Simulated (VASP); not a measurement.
Input of a VASP 6.6.1 run:

The input INCAR:

```
PREC     = Accurate       # precision mode
ENCUT    = 520            # plane-wave cutoff, eV
EDIFF    = 1E-6           # SCF threshold, eV
ISMEAR   = -1             # smearing method
SIGMA    = 0.05           # smearing width, eV
LREAL    = Auto         
LASPH    = True           # aspherical terms in the spheres
NELM     = 100            # most SCF steps
ALGO     = Fast           # electronic algorithm
ISIF     = 2              # what is computed and relaxed
LWAVE    = False          # write WAVECAR
LCHARG   = False          # write CHGCAR
NBANDS   = 121            # bands
```

File KPOINTS:

```
regular mesh
0
Gamma
  3 2 3
```

Contents of POSCAR:

```
ZrRh4
1.0
   -3.9233079100      0.0000000000     -3.9233079100
    0.0000000000     -7.8466158200      0.0000000000
   -3.9233079100      0.0000000000      3.9233079100
Zr Rh
3 12
Direct
    0.5002068293      0.9999914613      0.5003931517
    0.0001751073      0.4999738626      0.0003456267
    0.5002157503      0.4999655788      0.5004436193
    0.7588367975      0.7566587885      0.2417787316
    0.2415829784      0.7566700035      0.7590379033
    0.0002152520      0.9999578162      0.5002330826
    0.5001136681      0.9999789718      0.0004029763
    0.7588540024      0.7566902670      0.7590410894
    0.2416014577      0.7566362310      0.2417798786
    0.7588431697      0.2432972206      0.2417728692
    0.2415667931      0.2432811627      0.7590354819
    0.0002223889      0.4999841855      0.5003768389
    0.5001901342      0.4999868619      0.0004417191
    0.7588655997      0.2432575857      0.7590493732
    0.2415810667      0.2433145529      0.2417811530
```

Potentials or basis: VASP PAW LDA potentials, release 64 (Zr_sv, Rh_pv).

Command:

```sh
$ cat potpaw_LDA.64/Zr_sv/POTCAR potpaw_LDA.64/Rh_pv/POTCAR > POTCAR
$ mpirun -np 1 vasp_std > vasp.out
```

Problem. Estimate the largest force.

Solution. 0.011 eV/Å.

Problem. What does it give for the band gap on the k mesh?

Solution. None (metal or under the smearing width).

Problem. What does it give for the pressure?

Solution. -14.9 GPa.

Forces on the atoms (eV/Å):
```
Zr   0.001  0.001  0.000
Zr   0.001 -0.001  0.000
Zr   0.000  0.000 -0.001
Rh   0.000 -0.007  0.008
Rh   0.000 -0.007 -0.009
Rh  -0.001  0.000  0.000
Rh  -0.002  0.000  0.000
Rh   0.009 -0.006  0.000
Rh  -0.008 -0.007  0.000
Rh   0.000  0.007  0.009
Rh   0.000  0.006 -0.009
Rh  -0.001  0.000  0.001
Rh   0.000  0.001  0.000
Rh   0.009  0.006  0.000
Rh  -0.008  0.007  0.000
```

Caveat: the k mesh is coarse (spacing up to 0.40 Å⁻¹), so the values aren't converged.

The LDA single point behind this (15 atoms in its input) needed 5.9 min on one MPI rank of AMD EPYC 9R45 (Zen 5). The host was shared with other jobs, which can slow a run.
